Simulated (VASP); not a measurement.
# A single sheet of Bi2Te2PbS2: what the settings do to the level below the vacuum, part 4 of 5

How far does the level below the vacuum of a single sheet of Bi2Te2PbS2 depend on the numerical settings, and how far on the functional?

VASP 6.6.1, plane waves and PAW; the level of theory is named at each step.

So far, highest filled level below the vacuum (eV): step 2 (the base run) 5.60; step 3 (another mesh, mesh points along a 3, k-mesh 3×3×1) 5.59; step 11 (a lower cutoff, ENCUT 210) 5.58.

**12. A lower cutoff, ENCUT 280**

Level of this step: PBEsol; plane waves and PAW (Te, Bi, S, Pb) (VASP).

INCAR reads:

```
SYSTEM = Bi2Te2PbS2
PREC = Normal
ENCUT = 280
EDIFF = 1E-06
NELM = 120
ISMEAR = 0
SIGMA = 0.05
LREAL = .FALSE.
ALGO = Normal
GGA = PS
NBANDS = 26
LORBIT = 11
LWAVE = .FALSE.
LCHARG = .FALSE.
KPAR = 4
IDIPOL = 3
LDIPOL = .TRUE.
DIPOL = 0.5 0.5 0.5
LVHAR = .TRUE.
LVACPOTAV = .TRUE.
```

POSCAR reads:

```
Bi2Te2PbS2
1.0
    4.2701000000      0.0000000000      0.0000000000
   -2.1350500000      3.6980150770      0.0000000000
    0.0000000000      0.0000000000     25.4540012116
Te Bi S Pb
2 2 2 1
Direct
    0.6666666670      0.3333333330      0.7053508430
    0.6666666670      0.3333333330      0.2946491570
    0.0000000000      0.0000000000      0.6353922640
    0.3333333330      0.6666666670      0.3646077360
    0.3333333330      0.6666666670      0.5666720770
    0.0000000000      0.0000000000      0.4333279230
    0.6666666670      0.3333333330      0.5000000000
```

KPOINTS reads:

```
Automatic mesh
0
Gamma
9 9 1
0 0 0
```

Potentials, in the order of the species: Te, Bi, S and Pb (PBE family, release 64).

Started as:

```sh
mpirun -np 4 vasp_std
```

What it wrote:

```text
[... set-up lines as in an earlier step ...]
 entering main loop
       N       E                     dE             d eps       ncg     rms          rms(c)
DAV:   1     0.196834523377E+03    0.19683E+03   -0.91949E+03   624   0.669E+02
DAV:   2    -0.446347157218E+01   -0.20130E+03   -0.19655E+03   922   0.155E+02
DAV:   3    -0.304140122772E+02   -0.25951E+02   -0.25688E+02   750   0.624E+01
DAV:   4    -0.318246667072E+02   -0.14107E+01   -0.14070E+01   996   0.159E+01
[...]
DAV:  21    -0.307725176308E+02   -0.30013E-05   -0.24347E-08   366   0.629E-04    0.863E-04
DAV:  22    -0.307725255041E+02   -0.78733E-05   -0.16026E-07   506   0.118E-03    0.797E-04
DAV:  23    -0.307725258588E+02   -0.35465E-06   -0.18754E-08   364   0.531E-04
 [... a notice as in an earlier step ...]

   1 F= -.30772526E+02 E0= -.30772526E+02  d E =-.436458E-14
```

Elapsed: 12 s, on 4 MPI ranks of AMD EPYC 7R43, shared host; peak memory 0.77 GiB; 46 s of CPU time.

Parts of OUTCAR (step 12):

```text
  Total       -2.8777436     -2.8777436     -2.1752808     -0.0000000      0.0000000      0.0000000
  in kB      -11.4709633    -11.4709633     -8.6708788     -0.0000000      0.0000000      0.0000000
  external PRESSURE =     -10.5376018 kB  Pullay stress =       0.0000000 kB

 POSITION                                       TOTAL-FORCE (eV/Angst)
 -----------------------------------------------------------------------------------
      2.13505      1.23267     17.95400        -0.000000     -0.000000     -0.167767
      2.13505      1.23267      7.50000         0.000000      0.000000      0.167767
      0.00000      0.00000     16.17328        -0.000000     -0.000000     -0.037067
     -0.00000      2.46534      9.28073         0.000000     -0.000000      0.037067
     -0.00000      2.46534     14.42407         0.000000     -0.000000      0.006351
      0.00000      0.00000     11.02993        -0.000000      0.000000     -0.006351
      2.13505      1.23267     12.72700         0.000000     -0.000000     -0.000000
 -----------------------------------------------------------------------------------
    total drift:                                0.000000     -0.000000      0.000001

  FREE ENERGIE OF THE ION-ELECTRON SYSTEM (eV)
  ---------------------------------------------------
  free  energy   TOTEN  =       -30.7725258588 eV

  energy  without entropy=      -30.7725258588  energy(sigma->0) =      -30.77252586

[... 1 part as in an earlier step ...]

[... 2 further parts left out ...]
[key lines of the parts left out:]
E-fermi :  -0.1600
```

Numbers from this step:

```yaml
free_energy_toten: -30.77 eV
fermi_energy: -0.16 eV
dipole_moment: 0, 0, 0 e·Å
vacuum_levels: 5.178, 5.178 eV
ionisation_potentials_of_the_upper_and_lower_face: 5.597, 5.597 eV
electron_affinities_of_the_upper_and_lower_face: 4.681, 4.681 eV
highest_filled_level_below_the_vacuum: 5.597 eV
gap_on_the_k_mesh: 0.9165 eV
least_direct_gap_on_the_k_mesh: 1.041 eV
```

Against the base run its depth below the vacuum changes by -0.00 eV and the energy by +1.0 meV an atom.

**13. Another smearing width, SIGMA 0.02**

The width trades sharpness at the Fermi level against the mesh needed.

INCAR: that of step 12 with these lines changed.

```diff
@@ -2,3 +2,3 @@
 PREC = Normal
-ENCUT = 280
+ENCUT = 350
 EDIFF = 1E-06
@@ -6,3 +6,3 @@
 ISMEAR = 0
-SIGMA = 0.05
+SIGMA = 0.02
 LREAL = .FALSE.
```

POSCAR is that of step 12.

KPOINTS is that of step 12.

Started as:

```sh
mpirun -np 4 vasp_std
```

What it wrote:

```text
[... set-up lines as in an earlier step ...]
 entering main loop
       N       E                     dE             d eps       ncg     rms          rms(c)
DAV:   1     0.214002186020E+03    0.21400E+03   -0.10469E+04   624   0.804E+02
DAV:   2    -0.133025312359E+01   -0.21533E+03   -0.21084E+03   928   0.162E+02
[... 2 cycles as in an earlier step ...]
DAV:   5    -0.318531951914E+02   -0.21876E-01   -0.21860E-01   904   0.225E+00    0.122E+01
DAV:   6    -0.307664862713E+02    0.10867E+01   -0.25742E+00   828   0.726E+00    0.781E+00
DAV:   7    -0.308059557538E+02   -0.39469E-01   -0.10613E+00   738   0.416E+00    0.243E+00
DAV:   8    -0.307789170946E+02    0.27039E-01   -0.14061E-01   838   0.177E+00    0.117E+00
[... 1 cycle as in an earlier step ...]
DAV:  10    -0.307793356966E+02    0.62175E-06   -0.27239E-03   856   0.293E-01    0.207E-01
[... 1 cycle as in an earlier step ...]
DAV:  12    -0.307792430465E+02    0.14455E-04   -0.29674E-04   782   0.725E-02    0.364E-02
DAV:  13    -0.307792518190E+02   -0.87725E-05   -0.33408E-05   822   0.272E-02    0.235E-02
[... 1 cycle as in an earlier step ...]
DAV:  15    -0.307792732665E+02   -0.75643E-05   -0.20974E-06   512   0.683E-03    0.373E-03
[... 2 cycles as in an earlier step ...]
DAV:  18    -0.307793179854E+02   -0.48479E-05   -0.23469E-07   442   0.225E-03    0.369E-03
DAV:  19    -0.307793325732E+02   -0.14588E-04   -0.10134E-06   552   0.325E-03    0.262E-03
DAV:  20    -0.307793355494E+02   -0.29762E-05   -0.95282E-08   376   0.140E-03    0.167E-03
DAV:  21    -0.307793401947E+02   -0.46453E-05   -0.42963E-08   402   0.776E-04    0.880E-04
DAV:  22    -0.307793456351E+02   -0.54404E-05   -0.87281E-08   496   0.778E-04    0.735E-04
DAV:  23    -0.307793466892E+02   -0.10540E-05   -0.21203E-08   360   0.477E-04    0.396E-04
DAV:  24    -0.307793471759E+02   -0.48674E-06   -0.16858E-08   364   0.406E-04
 [... a notice as in an earlier step ...]

   1 F= -.30779347E+02 E0= -.30779347E+02  d E =-.370904E-22
```

It took 17 s on 4 MPI ranks; peak memory 0.95 GiB; 64 s of CPU time.

Parts of OUTCAR (step 13):

```text
  Total       -2.7155520     -2.7155520     -2.0121050      0.0000000      0.0000000      0.0000000
  in kB      -10.8244519    -10.8244519     -8.0204447      0.0000000      0.0000000      0.0000000
  external PRESSURE =      -9.8897828 kB  Pullay stress =       0.0000000 kB

 POSITION                                       TOTAL-FORCE (eV/Angst)
 -----------------------------------------------------------------------------------
      2.13505      1.23267     17.95400         0.000000      0.000000     -0.168089
      2.13505      1.23267      7.50000         0.000000      0.000000      0.168089
      0.00000      0.00000     16.17328         0.000000      0.000000     -0.037037
     -0.00000      2.46534      9.28073        -0.000000      0.000000      0.037037
     -0.00000      2.46534     14.42407        -0.000000     -0.000000      0.005551
      0.00000      0.00000     11.02993        -0.000000      0.000000     -0.005551
      2.13505      1.23267     12.72700        -0.000000      0.000000      0.000000
 -----------------------------------------------------------------------------------
    total drift:                               -0.000002      0.000001     -0.000081

  FREE ENERGIE OF THE ION-ELECTRON SYSTEM (eV)
  ---------------------------------------------------
  free  energy   TOTEN  =       -30.7793471759 eV

  energy  without entropy=      -30.7793471759  energy(sigma->0) =      -30.77934718

[... 2 parts as in an earlier step ...]

[... 1 further part left out ...]
[key lines of the parts left out:]
E-fermi :  -0.2859
```

This step gave:

```yaml
electronic_cycles: 24
free_energy_toten: -30.78 eV
fermi_energy: -0.2859 eV
dipole_moment: 0, 0, -2.00e-6 e·Å
vacuum_levels: 5.179, 5.179 eV
ionisation_potentials_of_the_upper_and_lower_face: 5.599, 5.599 eV
electron_affinities_of_the_upper_and_lower_face: 4.682, 4.682 eV
highest_filled_level_below_the_vacuum: 5.599 eV
gap_on_the_k_mesh: 0.9163 eV
least_direct_gap_on_the_k_mesh: 1.040 eV
```

Against the base run its depth below the vacuum changes by +0.00 eV and the energy by +0.0 meV an atom.

**14. Another smearing width, SIGMA 0.4**

INCAR: that of step 13 with these lines changed.

```diff
@@ -6,3 +6,3 @@
 ISMEAR = 0
-SIGMA = 0.02
+SIGMA = 0.4
 LREAL = .FALSE.
```

POSCAR is that of step 13.

KPOINTS is that of step 13.

Started as:

```sh
mpirun -np 4 vasp_std
```

What it wrote:

```text
[... set-up lines as in an earlier step ...]
 entering main loop
       N       E                     dE             d eps       ncg     rms          rms(c)
DAV:   1     0.213842434253E+03    0.21384E+03   -0.10469E+04   624   0.804E+02
DAV:   2    -0.135668872202E+01   -0.21520E+03   -0.21049E+03   928   0.162E+02
DAV:   3    -0.303622456344E+02   -0.29006E+02   -0.28638E+02   760   0.651E+01
DAV:   4    -0.318317069061E+02   -0.14695E+01   -0.14652E+01   964   0.162E+01
[...]
DAV:  22    -0.307809132794E+02   -0.48561E-05   -0.77399E-08   484   0.729E-04    0.736E-04
DAV:  23    -0.307809144151E+02   -0.11356E-05   -0.22857E-08   356   0.493E-04    0.415E-04
DAV:  24    -0.307809148153E+02   -0.40029E-06   -0.13702E-08   356   0.374E-04
 [... a notice as in an earlier step ...]

   1 F= -.30780915E+02 E0= -.30776694E+02  d E =-.844109E-02
```

Run time: 17 s. Hardware: 4 MPI ranks; peak memory 0.95 GiB; 64 s of CPU time.

From OUTCAR (step 14):

```text
  Total       -2.7020571     -2.7020571     -2.0461795      0.0000000     -0.0000000      0.0000000
  in kB      -10.7706602    -10.7706602     -8.1562687      0.0000000     -0.0000000      0.0000000
  external PRESSURE =      -9.8991964 kB  Pullay stress =       0.0000000 kB

 POSITION                                       TOTAL-FORCE (eV/Angst)
 -----------------------------------------------------------------------------------
      2.13505      1.23267     17.95400        -0.000000     -0.000000     -0.171979
      2.13505      1.23267      7.50000         0.000000     -0.000000      0.171979
      0.00000      0.00000     16.17328        -0.000000      0.000000     -0.035472
     -0.00000      2.46534      9.28073         0.000000      0.000000      0.035472
     -0.00000      2.46534     14.42407         0.000000     -0.000000      0.004316
      0.00000      0.00000     11.02993        -0.000000      0.000000     -0.004316
      2.13505      1.23267     12.72700         0.000000     -0.000000     -0.000000
 -----------------------------------------------------------------------------------
    total drift:                               -0.000002      0.000001     -0.000081

  FREE ENERGIE OF THE ION-ELECTRON SYSTEM (eV)
  ---------------------------------------------------
  free  energy   TOTEN  =       -30.7809148153 eV

  energy  without entropy=      -30.7724737215  energy(sigma->0) =      -30.77669427

[... 2 parts as in an earlier step ...]

[... 1 further part left out ...]
[key lines of the parts left out:]
E-fermi :   0.2873
```

Numbers from this step:

```yaml
energy_at_zero_smearing: -30.78 eV
fermi_energy: 0.2873 eV
vacuum_levels: 5.178, 5.178 eV
ionisation_potentials_of_the_upper_and_lower_face: 5.598, 5.598 eV
electron_affinities_of_the_upper_and_lower_face: 4.681, 4.681 eV
highest_filled_level_below_the_vacuum: 5.598 eV
gap_on_the_k_mesh: 0.9172 eV
least_direct_gap_on_the_k_mesh: 1.041 eV
```

Against the base run its depth below the vacuum changes by -0.00 eV and the energy by +0.4 meV an atom.

**15. Another level, functional LDA, disp none**

This step: LDA; plane waves and PAW (Te, Bi, S, Pb) (VASP 6.6.1).

Beside the numerical settings stands the choice of exchange and correlation.

INCAR: that of step 14 with these lines changed.

```diff
@@ -6,6 +6,6 @@
 ISMEAR = 0
-SIGMA = 0.4
+SIGMA = 0.05
 LREAL = .FALSE.
 ALGO = Normal
-GGA = PS
+GGA = CA
 NBANDS = 26
```

POSCAR is that of step 14.

KPOINTS is that of step 14.

Started as:

```sh
mpirun -np 4 vasp_std
```

What it wrote:

```text
[banner, memory and clock lines left out]
running    4 mpi-ranks, on    1 nodes
 distrk:  each k-point on    1 cores,    4 groups
 distr:  one band on    1 cores,    1 groups

 POSCAR found type information on POSCAR TeBiS Pb
 POSCAR found :  4 types and       7 ions
 [... a notice as in an earlier step ...]

 LDA part: xc-table for (Slater(with rela. corr.)+CA(PZ))
 , standard interpolation
 POSCAR, INCAR and KPOINTS ok, starting setup
 FFT: planning ... GRIDC
 FFT: planning ... GRID_SOFT
 FFT: planning ... GRID
 WAVECAR not read
 entering main loop
       N       E                     dE             d eps       ncg     rms          rms(c)
DAV:   1     0.212747905247E+03    0.21275E+03   -0.10477E+04   624   0.804E+02
DAV:   2    -0.315967304021E+01   -0.21591E+03   -0.21135E+03   936   0.163E+02
DAV:   3    -0.322025772635E+02   -0.29043E+02   -0.28738E+02   752   0.654E+01
DAV:   4    -0.337003963505E+02   -0.14978E+01   -0.14933E+01   972   0.164E+01
DAV:   5    -0.337215350347E+02   -0.21139E-01   -0.21124E-01   888   0.224E+00    0.117E+01
DAV:   6    -0.325683194540E+02    0.11532E+01   -0.27915E+00   834   0.751E+00    0.734E+00
DAV:   7    -0.325947466076E+02   -0.26427E-01   -0.97774E-01   710   0.402E+00    0.244E+00
DAV:   8    -0.325709488270E+02    0.23798E-01   -0.12111E-01   918   0.165E+00    0.107E+00
DAV:   9    -0.325711336669E+02   -0.18484E-03   -0.15682E-02   728   0.602E-01    0.433E-01
DAV:  10    -0.325710373159E+02    0.96351E-04   -0.30148E-03   800   0.308E-01    0.166E-01
DAV:  11    -0.325710338300E+02    0.34859E-05   -0.39412E-04   856   0.111E-01    0.515E-02
DAV:  12    -0.325710684341E+02   -0.34604E-04   -0.23238E-04   704   0.653E-02    0.272E-02
DAV:  13    -0.325710821248E+02   -0.13691E-04   -0.24539E-05   880   0.201E-02    0.239E-02
DAV:  14    -0.325711213428E+02   -0.39218E-04   -0.12894E-05   678   0.136E-02    0.109E-02
DAV:  15    -0.325711542758E+02   -0.32933E-04   -0.73971E-06   704   0.898E-03    0.119E-02
DAV:  16    -0.325711638943E+02   -0.96185E-05   -0.11230E-06   550   0.539E-03    0.458E-03
DAV:  17    -0.325711888376E+02   -0.24943E-04   -0.26567E-06   580   0.450E-03    0.200E-03
DAV:  18    -0.325712004866E+02   -0.11649E-04   -0.26891E-06   626   0.395E-03    0.357E-03
DAV:  19    -0.325712072327E+02   -0.67461E-05   -0.23546E-07   488   0.198E-03    0.376E-03
DAV:  20    -0.325712122767E+02   -0.50440E-05   -0.15186E-07   434   0.147E-03    0.233E-03
DAV:  21    -0.325712176669E+02   -0.53902E-05   -0.14034E-07   426   0.118E-03    0.146E-03
DAV:  22    -0.325712202327E+02   -0.25658E-05   -0.60101E-08   370   0.831E-04    0.116E-03
DAV:  23    -0.325712211396E+02   -0.90688E-06   -0.38587E-08   368   0.667E-04
 [... a notice as in an earlier step ...]

   1 F= -.32571221E+02 E0= -.32571221E+02  d E =-.211155E-11
```

It took 14 s on 4 MPI ranks; peak memory 0.86 GiB; 55 s of CPU time.

Parts of OUTCAR (step 15):

```text
   NELECT =      38.0000    total number of electrons

 E-fermi :  -0.3341

 k-point     1 :       0.0000    0.0000    0.0000
  band No.  band energies     occupation
    ...
     15      -0.9220      2.00000
     16      -0.9220      2.00000
     17      -0.8605      2.00000
     18      -0.8605      2.00000
     19      -0.6924      2.00000
     20       0.3083      0.00000
     21       1.2647      0.00000
     22       1.4483      0.00000
     23       1.4483      0.00000
     24       1.8397      0.00000
    ...

  Total       -4.0426741     -4.0426741     -3.1979255      0.0000000      0.0000000      0.0000000
  in kB      -16.1144887    -16.1144887    -12.7472393      0.0000000      0.0000000      0.0000000
  external PRESSURE =     -14.9920722 kB  Pullay stress =       0.0000000 kB

 POSITION                                       TOTAL-FORCE (eV/Angst)
 -----------------------------------------------------------------------------------
      2.13505      1.23267     17.95400        -0.000000      0.000000     -0.282540
      2.13505      1.23267      7.50000         0.000000      0.000000      0.282540
      0.00000      0.00000     16.17328        -0.000000      0.000000     -0.028746
     -0.00000      2.46534      9.28073         0.000000     -0.000000      0.028746
     -0.00000      2.46534     14.42407         0.000000      0.000000     -0.007773
      0.00000      0.00000     11.02993        -0.000000     -0.000000      0.007773
      2.13505      1.23267     12.72700        -0.000000      0.000000     -0.000000
 -----------------------------------------------------------------------------------
    total drift:                               -0.000002      0.000001     -0.000090

  FREE ENERGIE OF THE ION-ELECTRON SYSTEM (eV)
  ---------------------------------------------------
  free  energy   TOTEN  =       -32.5712211396 eV

  energy  without entropy=      -32.5712211396  energy(sigma->0) =      -32.57122114

 vacuum level on the upper side and lower side of the slab         5.202         5.202

[... 10 parts as in an earlier step ...]

[... 8 further parts left out ...]
```

The PAW data sets were made with PBE, though LDA sets exist; this is a small mismatch.

Numbers from this step:

| Property | Result |
| --- | --- |
| electronic cycles | 23 |
| free energy (TOTEN) | -32.57 eV |
| Fermi energy | -0.3341 eV |
| vacuum levels | 5.202, 5.202 eV |
| ionisation potentials of the upper and lower face | 5.764, 5.764 eV |
| electron affinities of the upper and lower face | 4.894, 4.894 eV |
| highest filled level below the vacuum | 5.764 eV |
| gap on the k-mesh | 0.87 eV |
| least direct gap on the k-mesh | 1.001 eV |

Force by atom:

```csv
atom,x (eV/Å),y (eV/Å),z (eV/Å),size
Te1,0.000,0.000,-0.283,0.283
Te2,0.000,0.000,0.283,0.283
Bi3,0.000,0.000,-0.029,0.029
Bi4,0.000,0.000,0.029,0.029
S5,0.000,0.000,-0.008,0.008
S6,0.000,0.000,0.008,0.008
Pb7,0.000,0.000,0.000,0.000
```

Against the base run its depth below the vacuum changes by +0.17 eV.

**16. Another level, functional PBE, disp none**

This step: PBE; plane waves and PAW (Te, Bi, S, Pb) (VASP 6.6.1).

INCAR: that of step 15 with these lines changed.

```diff
@@ -9,3 +9,3 @@
 ALGO = Normal
-GGA = CA
+GGA = PE
 NBANDS = 26
```

POSCAR is that of step 15.

KPOINTS is that of step 15.

Started as:

```sh
mpirun -np 4 vasp_std
```

What it wrote:

```text
[banner, memory and clock lines left out]
running    4 mpi-ranks, on    1 nodes
[...]
LDA part: xc-table for (Slater+PW92), standard interpolation
 POSCAR, INCAR and KPOINTS ok, starting setup
[...]
entering main loop
       N       E                     dE             d eps       ncg     rms          rms(c)
DAV:   1     0.216355274928E+03    0.21636E+03   -0.10464E+04   624   0.803E+02
DAV:   2     0.109620353097E+01   -0.21526E+03   -0.21074E+03   928   0.162E+02
DAV:   3    -0.281687231363E+02   -0.29265E+02   -0.28967E+02   758   0.653E+01
DAV:   4    -0.296134241907E+02   -0.14447E+01   -0.14405E+01   964   0.161E+01
[...]
DAV:  23    -0.283962762888E+02   -0.22474E-05   -0.76637E-08   370   0.129E-03    0.738E-03
DAV:  24    -0.283962787646E+02   -0.24758E-05   -0.85467E-08   400   0.127E-03    0.335E-03
DAV:  25    -0.283962792363E+02   -0.47170E-06   -0.51843E-08   360   0.892E-04
 [... a notice as in an earlier step ...]

   1 F= -.28396279E+02 E0= -.28396279E+02  d E =-.797704E-11
```

Elapsed: 17 s, on 4 MPI ranks; peak memory 0.95 GiB; 66 s of CPU time.

From OUTCAR (step 16):

```text
  Total        0.5650963      0.5650963      0.8588377     -0.0000000      0.0000000      0.0000000
  in kB        2.2525282      2.2525282      3.4234098     -0.0000000      0.0000000      0.0000000
  external PRESSURE =       2.6428221 kB  Pullay stress =       0.0000000 kB

 POSITION                                       TOTAL-FORCE (eV/Angst)
 -----------------------------------------------------------------------------------
      2.13505      1.23267     17.95400         0.000000      0.000000      0.100482
      2.13505      1.23267      7.50000        -0.000000     -0.000000     -0.100482
      0.00000      0.00000     16.17328        -0.000000      0.000000     -0.023403
     -0.00000      2.46534      9.28073        -0.000000     -0.000000      0.023403
     -0.00000      2.46534     14.42407         0.000000      0.000000     -0.003847
      0.00000      0.00000     11.02993        -0.000000      0.000000      0.003847
      2.13505      1.23267     12.72700        -0.000000      0.000000      0.000000
 -----------------------------------------------------------------------------------
    total drift:                               -0.000002      0.000001     -0.000080

  FREE ENERGIE OF THE ION-ELECTRON SYSTEM (eV)
  ---------------------------------------------------
  free  energy   TOTEN  =       -28.3962792363 eV

  energy  without entropy=      -28.3962792363  energy(sigma->0) =      -28.39627924

[... 2 parts as in an earlier step ...]

[... 1 further part left out ...]
[key lines of the parts left out:]
E-fermi :  -0.1119
```

Against the base run its depth below the vacuum changes by -0.04 eV.

(Continued in part 5 of 5.)

[Lines on the potential files, build, host, timing and source positions are cut from VASP's logs without a mark.]

[Logs are printed without paths, hosts, clocks, repeated set-up lines and the standing remarks that a program may print on its own settings, such as how far it seeks lower states.]

[Hosts, paths, dates, database ids (printed as entryN), source tags and the programs' standing remarks are cut or masked in the printed files.]

[In band tables of VASP the shares of atoms and orbitals are scaled to a sum of 1 inside the atoms' spheres.]

[Runs that stopped without an error message from VASP are left out.]
